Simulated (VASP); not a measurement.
MoPt3: single point with PBEsol

The system is MoPt3.

```
CELL_PARAMETERS angstrom
3.91496 0.00000 0.00000
0.00000 3.91496 0.00000
0.00000 0.00000 3.91496
ATOMIC_POSITIONS crystal
Mo 0.00000 0.00000 0.00000
Pt 0.50000 0.50000 0.00000
Pt 0.50000 0.00000 0.50000
Pt 0.00000 0.50000 0.50000
```

```yaml
Program: VASP 6.6.1
Task: single point
Functional: PBEsol
Potentials_or_basis: VASP PAW PBE potentials, release 64 (Mo_sv, Pt)
Cutoff: 520 eV
k_mesh: 5 × 5 × 5
Occupations: methfessel-paxton, width 0.1 eV
Spin: no spin polarisation
Dipole_correction: no
Further_INCAR_settings: ALGO = Normal; EDIFF = 1e-06; NBANDS = 30
```

| Property | Result |
| --- | --- |
| Pressure | -0.2 GPa |
| Band gap on the k mesh | zero (band 22 reaches 13.52 eV, above the bottom of band 23 at 12.08 eV) |

Levels at points of the mesh, in eV from the Fermi level:
```csv
k point,band 17,band 18,band 19,band 20,band 21,band 22,band 23,band 24,band 25,band 26
"(0.00, 0.00, 0.00)",-0.60,-0.03,-0.03,-0.03,1.34,1.34,1.68,1.68,1.68,2.32
```

Run time: 17 s on 1 thread of Intel Xeon 6975P-C, with other jobs on the host, peak memory 0.17 GiB.

Caveat: the PAW data sets were made with another functional, which shifts forces and pressure a little; spin-orbit coupling is left out, which moves the levels of the heavy elements.
